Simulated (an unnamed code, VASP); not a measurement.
# EuTiO3: VASP beside the unnamed code, part 3 of 3

One calculation is typed for both programs; each brings its own data sets and cutoff. How far apart do they land?

VASP 6.6.1 and the unnamed code.

So far: Set-up; the unnamed code: relaxation of cell and atoms, r2SCAN with rVV10, DFT+U; VASP: relaxation of cell and atoms, r2SCAN with rVV10, DFT+U.

**3. VASP: relaxation of cell and atoms, r2SCAN with rVV10, DFT+U (continued)**

Level of this step: r2SCAN with rVV10, DFT+U (Eu f 6 eV, Ti d 4 eV), spin-polarised from a ferromagnetic start; plane waves and PAW (Eu, Ti_sv, O) (VASP).

Numbers of over 12 decimals in the logs are rounded to 6 here.

Parts of OUTCAR (step 3):

```text
ion  position               nearest neighbor table
   1  0.000  0.000  0.000-   3 2.76   4 2.76   5 2.76   3 2.76   4 2.76   4 2.76   5 2.76   4 2.76
                             3 2.76   5 2.76   3 2.76   5 2.76
   2  0.500  0.500  0.500-   3 1.95   4 1.95   5 1.95   5 1.95   3 1.95   4 1.95
   3  0.500  0.000  0.500-   2 1.95   2 1.95   1 2.76   1 2.76   1 2.76   1 2.76
   4  0.000  0.500  0.500-   2 1.95   2 1.95   1 2.76   1 2.76   1 2.76   1 2.76
   5  0.500  0.500  0.000-   2 1.95   2 1.95   1 2.76   1 2.76   1 2.76   1 2.76

  LATTYP: Found a simple cubic cell.
 ALAT       =     3.9050000000

 Subroutine GETGRP returns: Found 48 space group operations
 (whereof 48 operations were pure point group operations)

The static configuration has the point symmetry O_h .

 Found     20 irreducible k-points:

   k-points           NKPTS =     20   k-points in BZ     NKDIM =     20   number of bands    NBANDS=     37

   dimension x,y,z NGX =    30 NGY =   30 NGZ =   30
   dimension x,y,z NGXF=    60 NGYF=   60 NGZF=   60

   ENCUT  =  520.0 eV  38.22 Ry    6.18 a.u.   7.26  7.26  7.26*2*pi/ulx,y,z

   NELECT =      47.0000    total number of electrons

 k-points in reciprocal lattice and weights: Automatic mesh
   0.00000000  0.00000000  0.00000000       0.005
   0.16666667  0.00000000  0.00000000       0.028
   0.33333333  0.00000000  0.00000000       0.028
   0.50000000  0.00000000  0.00000000       0.014
   0.16666667  0.16666667  0.00000000       0.056
   0.33333333  0.16666667  0.00000000       0.111
   0.50000000  0.16666667  0.00000000       0.056
   0.33333333  0.33333333  0.00000000       0.056
   0.50000000  0.33333333  0.00000000       0.056
[...]
0.50000000  0.50000000  0.33333333       0.028
   0.50000000  0.50000000  0.50000000       0.005

atom =   1  type =  1  l = 3

 onsite density matrix

spin component  1

  0.9822 -0.0000 -0.0027  0.0000  0.0000  0.0000  0.0000
 -0.0000  0.9607 -0.0000  0.0000  0.0000 -0.0000 -0.0000
 -0.0027 -0.0000  0.9836 -0.0000 -0.0000 -0.0000  0.0000
  0.0000  0.0000 -0.0000  0.9801 -0.0000  0.0000 -0.0000
  0.0000  0.0000 -0.0000 -0.0000  0.9836  0.0000  0.0027
  0.0000 -0.0000 -0.0000  0.0000  0.0000  0.9857 -0.0000
  0.0000 -0.0000  0.0000 -0.0000  0.0027 -0.0000  0.9822

spin component  2

  0.0019 -0.0000 -0.0012  0.0000  0.0000 -0.0000 -0.0000
 -0.0000  0.0011  0.0000 -0.0000  0.0000 -0.0000  0.0000
 -0.0012  0.0000  0.0025 -0.0000 -0.0000  0.0000 -0.0000
  0.0000 -0.0000 -0.0000  0.0009 -0.0000 -0.0000  0.0000
  0.0000  0.0000 -0.0000 -0.0000  0.0025 -0.0000  0.0012
 -0.0000 -0.0000  0.0000 -0.0000 -0.0000  0.0034  0.0000
 -0.0000  0.0000 -0.0000  0.0000  0.0012  0.0000  0.0019

 occupancies and eigenvectors

  o =  0.0009  v =  0.0000  0.0000  0.0000  0.0000  0.0000  0.0000  0.0000 -0.0001 -0.0000 -0.0001  1.0000  0.0005  0.0000 -0.0006      0.0000  0.0000  0.0000  0.0000  0.0000  0.0000  0.0000  0.0000  0.0000  0.0000  0.0000  0.0000  0.0000  0.0000
  o =  0.0009  v =  0.0000  0.0000  0.0000  0.0000  0.0000  0.0000  0.0000  0.0009 -0.0000  0.0007  0.0008 -0.6124 -0.0000  0.7906      0.0000  0.0000  0.0000  0.0000  0.0000  0.0000  0.0000  0.0000  0.0000  0.0000  0.0000  0.0000  0.0000  0.0000
  o =  0.0009  v =  0.0000  0.0000  0.0000  0.0000  0.0000  0.0000  0.0000 -0.7906  0.0000 -0.6124 -0.0001 -0.0007  0.0000  0.0009      0.0000  0.0000  0.0000  0.0000  0.0000  0.0000  0.0000  0.0000  0.0000  0.0000  0.0000  0.0000  0.0000  0.0000
  o =  0.0011  v =  0.0000  0.0000  0.0000  0.0000  0.0000  0.0000  0.0000  0.0000  1.0000  0.0000  0.0000 -0.0000  0.0000  0.0000      0.0000  0.0000  0.0000  0.0000  0.0000  0.0000  0.0000  0.0000  0.0000  0.0000  0.0000  0.0000  0.0000  0.0000
  o =  0.0034  v =  0.0000  0.0000  0.0000  0.0000  0.0000  0.0000  0.0000  0.0007 -0.0000 -0.0009 -0.0000  0.0001  1.0000  0.0001      0.0000  0.0000  0.0000  0.0000  0.0000  0.0000  0.0000  0.0000  0.0000  0.0000  0.0000  0.0000  0.0000  0.0000
  o =  0.0034  v =  0.0000  0.0000  0.0000  0.0000  0.0000  0.0000  0.0000 -0.0070  0.0000  0.0091  0.0000  0.7905 -0.0001  0.6123      0.0000  0.0000  0.0000  0.0000  0.0000  0.0000  0.0000  0.0000  0.0000  0.0000  0.0000  0.0000  0.0000  0.0000
  o =  0.0034  v =  0.0000  0.0000  0.0000  0.0000  0.0000  0.0000  0.0000 -0.6123  0.0000  0.7905 -0.0000 -0.0091  0.0012 -0.0070      0.0000  0.0000  0.0000  0.0000  0.0000  0.0000  0.0000  0.0000  0.0000  0.0000  0.0000  0.0000  0.0000  0.0000
[...]
o =  0.0924  v =  0.0000  0.0000  0.0000  0.0000  0.0000  0.0000  0.3113 -0.0000 -0.9503 -0.0000      0.0000  0.0000  0.0000  0.0000  0.0000  0.0000  0.0000  0.0000  0.0000  0.0000
  o =  0.0924  v =  0.0000  0.0000  0.0000  0.0000  0.0000  1.0000  0.0000  0.0000  0.0000  0.0000      0.0000  0.0000  0.0000  0.0000  0.0000  0.0000  0.0000  0.0000  0.0000  0.0000
  o =  0.1007  v =  0.0000 -0.2673  0.0000  0.9636 -0.0000  0.0000  0.0000  0.0000  0.0000  0.0000      0.0000  0.0000  0.0000  0.0000  0.0000  0.0000  0.0000  0.0000  0.0000  0.0000
  o =  0.1007  v =  0.0000  0.9636  0.0000  0.2673  0.0000  0.0000  0.0000  0.0000  0.0000  0.0000      0.0000  0.0000  0.0000  0.0000  0.0000  0.0000  0.0000  0.0000  0.0000  0.0000
  o =  0.1007  v =  1.0000  0.0000  0.0000  0.0000  0.0000  0.0000  0.0000  0.0000  0.0000  0.0000      0.0000  0.0000  0.0000  0.0000  0.0000  0.0000  0.0000  0.0000  0.0000  0.0000
  o =  0.2443  v =  0.0000  0.0000  0.0000  0.0000  0.0000  0.0000 -0.0000  1.0000 -0.0000 -0.0031      0.0000  0.0000  0.0000  0.0000  0.0000  0.0000  0.0000  0.0000  0.0000  0.0000
  o =  0.2443  v =  0.0000  0.0000  0.0000  0.0000  0.0000  0.0000  0.0000 -0.0031 -0.0000 -1.0000      0.0000  0.0000  0.0000  0.0000  0.0000  0.0000  0.0000  0.0000  0.0000  0.0000
  o =  0.2461  v =  0.0000 -0.0000  0.9998 -0.0000 -0.0186  0.0000  0.0000  0.0000  0.0000  0.0000      0.0000  0.0000  0.0000  0.0000  0.0000  0.0000  0.0000  0.0000  0.0000  0.0000
  o =  0.2461  v =  0.0000  0.0000 -0.0186 -0.0000 -0.9998  0.0000  0.0000  0.0000  0.0000  0.0000      0.0000  0.0000  0.0000  0.0000  0.0000  0.0000  0.0000  0.0000  0.0000  0.0000

 average (electrostatic) potential at core
       1 -40.5265       2 -82.4505       3 -73.3879       4 -73.3879       5 -73.3879

 E-fermi :   5.6261

 spin component 1
 k-point     1 :       0.0000    0.0000    0.0000
  band No.  band energies     occupation
    ...
     23       5.3588      1.00000
     24       5.3823      1.00000
     25       5.4616      1.00000
     26       5.4616      1.00000
     27       5.4616      1.00000
     28       6.3267      0.00000
     29       6.3267      0.00000
     30       6.3267      0.00000
     31       8.1616      0.00000
     32       8.1616      0.00000
    ...

 k-point     2 :       0.1667    0.0000    0.0000
  band No.  band energies     occupation
    ...
     23       5.3381      1.00000
     24       5.3390      1.00000
     25       5.3632      1.00000
     26       5.3913      1.00000
     27       5.3913      1.00000
     28       6.4294      0.00000
     29       6.8766      0.00000
     30       6.8766      0.00000
     31       8.1782      0.00000
     32       8.8683      0.00000
    ...

 k-point     3 :       0.3333    0.0000    0.0000
  band No.  band energies     occupation
    ...
     23       5.2685      1.00000
     24       5.2685      1.00000
     25       5.2694      1.00000
     26       5.3684      1.00000
     27       5.3684      1.00000
     28       6.6259      0.00000
     29       7.7973      0.00000
     30       7.7973      0.00000
     31       8.1900      0.00000
     32       9.9089      0.00000
    ...

 k-point     4 :       0.5000    0.0000    0.0000
  band No.  band energies     occupation
    ...
     23       5.2396      1.00000
     24       5.2396      1.00000
     25       5.2403      1.00000
     26       5.3649      1.00000
     27       5.3649      1.00000
     28       6.7231      0.00000
     29       8.1938      0.00000
     30       8.2272      0.00000
     31       8.2272      0.00000
     32      10.3627      0.00000
    ...

 k-point     5 :       0.1667    0.1667    0.0000
  band No.  band energies     occupation
    ...
     23       5.3041      1.00000
     24       5.3286      1.00000
     25       5.3355      1.00000
     26       5.3474      1.00000
     27       5.4182      1.00000
     28       6.8791      0.00000
     29       6.9807      0.00000
     30       7.1342      0.00000
     31       8.5278      0.00000
     32       9.3104      0.00000
    ...

 k-point     6 :       0.3333    0.1667    0.0000
  band No.  band energies     occupation
    ...
     23       5.2607      1.00000
     24       5.2694      1.00000
     25       5.3246      1.00000
     26       5.3409      1.00000
     27       5.3644      1.00000
     28       7.0429      0.00000
     29       7.8120      0.00000
     30       7.8342      0.00000
     31       8.6429      0.00000
     32      10.3113      0.00000
    ...

  Total       -0.0018591     -0.0018591     -0.0018591     -0.0000000      0.0000000     -0.0000000
  in kB       -0.0491823     -0.0491823     -0.0491823     -0.0000000      0.0000000     -0.0000000
  external PRESSURE =      -0.0491823 kB  Pullay stress =       0.0000000 kB

  energy-cutoff  :      520.00
  volume of cell :       60.56
      direct lattice vectors                 reciprocal lattice vectors
     3.927059304  0.000000000 -0.000000000     0.254643468  0.000000000 -0.000000000
    -0.000000000  3.927059304 -0.000000000    -0.000000000  0.254643468 -0.000000000
     0.000000000  0.000000000  3.927059304     0.000000000  0.000000000  0.254643468

 POSITION                                       TOTAL-FORCE (eV/Angst)
 -----------------------------------------------------------------------------------
      0.00000      0.00000      0.00000         0.000000      0.000000      0.000000
      1.96353      1.96353      1.96353        -0.000000     -0.000000      0.000000
      1.96353      0.00000      1.96353         0.000000     -0.000000      0.000000
     -0.00000      1.96353      1.96353        -0.000000     -0.000000      0.000000
      1.96353      1.96353     -0.00000         0.000000      0.000000      0.000000
 -----------------------------------------------------------------------------------
    total drift:                                0.000000      0.000000     -0.000000

  FREE ENERGIE OF THE ION-ELECTRON SYSTEM (eV)
  ---------------------------------------------------
  free  energy   TOTEN  =       -83.3583334287 eV

  energy  without entropy=      -83.3583334287  energy(sigma->0) =      -83.35833343

 reached required accuracy - stopping structural energy minimisation

 total charge
# of ion       s       p       d       f       tot
--------------------------------------------------
    1        2.026   5.838   0.202   6.864  14.930
    2        2.230   6.321   1.532   0.000  10.083
    3        1.567   3.526   0.000   0.000   5.093
    4        1.567   3.526   0.000   0.000   5.093
    5        1.567   3.526   0.000   0.000   5.093
--------------------------------------------------
tot          8.956  22.738   1.734   6.864  40.292

 magnetization (x)
# of ion       s       p       d       f       tot
--------------------------------------------------
    1       -0.030  -0.202   0.030   6.837   6.636
    2        0.000   0.001   0.028   0.000   0.030
    3       -0.001  -0.022   0.000   0.000  -0.023
    4       -0.001  -0.022   0.000   0.000  -0.023
    5       -0.001  -0.022   0.000   0.000  -0.023
--------------------------------------------------
tot         -0.031  -0.268   0.058   6.837   6.596

[... 6 further parts left out ...]
```

CONTCAR:

```
EuTiO3
   1.00000000000000
     3.9270593039545654    0.0000000000000000   -0.0000000000000000
    -0.0000000000000000    3.9270593039545654   -0.0000000000000000
     0.0000000000000000    0.0000000000000000    3.9270593039545654
  Eu              Ti              O
     1     1     3
Direct
     0.0000000000000000    0.0000000000000000    0.0000000000000000
     0.5000000000000000    0.5000000000000000    0.5000000000000000
     0.5000000000000000    0.0000000000000000    0.5000000000000000
     0.0000000000000000    0.5000000000000000    0.5000000000000000
     0.5000000000000000    0.5000000000000000    0.0000000000000000
```

The cell holds one magnetic atom, so no antiferromagnetic order fits into it.

**4. Side by side**

Known differences besides the PAW data sets themselves: U acts on the PAW sphere in VASP and on atomic orbitals in the unnamed code, so only states and trends compare; VASP keeps PBE cores, the unnamed code makes them for the functional; both relaxations stop at a tolerance, which leaves soft axes loose, and VASP keeps its plane-wave basis; the cutoff is 500 eV in the unnamed code and 520 eV in VASP; the unnamed code adds a Pulay correction to the stress that steers its cell, VASP none; site moments are counted in spheres of each program's own size. Total energies have different zeros and are not compared.

Compared:

```
                                         quantity  unnamed  VASP  difference
                                      volume (Å³)   59.67  60.56     -1.48 %
edge a after relaxation, in the typed setting (Å)   3.908  3.927     -0.49 %
                                total moment (μB)    7.00   7.00        0.00
                               moment on Eu1 (μB)    6.86   6.64       +0.23
```

The walks stopped with 0.01 GPa left in the unnamed code and 0.00 GPa in VASP; each walk ends within a tolerance, so the volume difference is uncertain by about these residues over the bulk modulus, most in soft cells.

**5. Summary of results**

| Property | Result |
| --- | --- |
| difference in moment on Eu1 (relaxation of cell and atoms, r2SCAN with rVV10, DFT+U) | 0.23 μB |
| difference in volume (relaxation of cell and atoms, r2SCAN with rVV10, DFT+U) | -1.5 % |

The difference in moment on Eu1 is 0.23 μB (relaxation of cell and atoms, r2SCAN with rVV10, DFT+U). Among the rows given in per cent, the largest difference of the relaxation of cell and atoms, r2SCAN with rVV10, DFT+U pair is in volume, -1.5 %. How closely two codes agree says nothing of how well the functional describes the real material.

Measured cost of the runs behind these results (cell relaxation, r2SCAN+U+rVV10, spin-polarised, EuTiO3, 5 atoms, k-mesh 6×6×6), on shared hosts:

| program | cutoff | hardware | wall time |
| --- | --- | --- | --- |
| VASP | 520 eV | 8 MPI ranks of Intel Xeon 6975P-C (Granite Rapids) | not given |
| unnamed code | 500 eV | 4 threads of Arm Neoverse V1 | 24 s |

[Lines on the potential files, build, host, timing and source positions are cut from VASP's logs without a mark.]

[Logs are printed without paths, hosts, clocks, repeated set-up lines and the standing remarks that a program may print on its own settings, such as how far it seeks lower states.]

[Hosts, paths, dates, database ids (printed as entryN), source tags and the programs' standing remarks are cut or masked in the printed files.]
